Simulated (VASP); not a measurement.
Write the native input for VASP 6.6.1 that does the following.

| Quantity | Value |
| --- | --- |
| Task | work function |
| Functional | PBE |
| Potentials or basis | VASP PAW PBE potentials, release 64 (Ag, Zn) |
| Cutoff | 520 eV |
| k mesh | 11 × 11 × 1 |
| Occupations | fermi-dirac, width 0.05 eV |
| Spin | no spin polarisation |
| Dipole correction | yes |
| Further INCAR settings | ALGO = Fast; EDIFF = 1e-06; EFIELD = 0.1 |

The structure of ZnAg lies in POSCAR:

```
ZnAg
1.0
    2.8722559075      0.0000000000      0.0000000000
    1.4357104461      2.4876875835      0.0000000000
    0.0000000000      0.0000000000     26.0438696384
Ag Zn
3 3
Direct
    0.3377031647      0.3377031647      0.2879756390
    0.3435403454      0.3435403454      0.4575952730
    0.3493775260      0.3493775260      0.6272149070
    0.6739752025      0.6739752025      0.3727850930
    0.6798123832      0.6798123832      0.5424047270
    0.6856495639      0.6856495639      0.7120243610
```

One way to write it, as run:

INCAR

```
SYSTEM = ZnAg
PREC = Accurate ; ENCUT = 520
EDIFF = 1E-6 ; ISMEAR = -1
SIGMA = 0.05 ; LREAL = .False.
LASPH = .True. ; NELM = 100
ALGO = Fast ; ISIF = 2
LWAVE = .False. ; LCHARG = .False.
LDIPOL = .True. ; IDIPOL = 3
DIPOL = 0.5 0.5 0.500 ; GGA = PE
EFIELD = 0.1 ; LVHAR = .True.
LVACPOTAV = .True.
```

KPOINTS

```
Automatic mesh
0
Gamma
  11 11 1
  0 0 0
```

Potentials or basis: VASP PAW PBE potentials, release 64 (Ag, Zn).

The run is started by

```bash
$ cat potpaw_PBE.64/Ag/POTCAR potpaw_PBE.64/Zn/POTCAR > POTCAR
$ mpirun -np 1 vasp_std > vasp.out
```

It gave:

The largest force is 0.350 eV/Å and the band gap on the k mesh is none (metal or under the smearing width).

It took 2.9 min on 1 thread of Intel(R) Xeon(R) 6975P-C (Granite Rapids), on a shared host, peak memory 0.46 GiB.
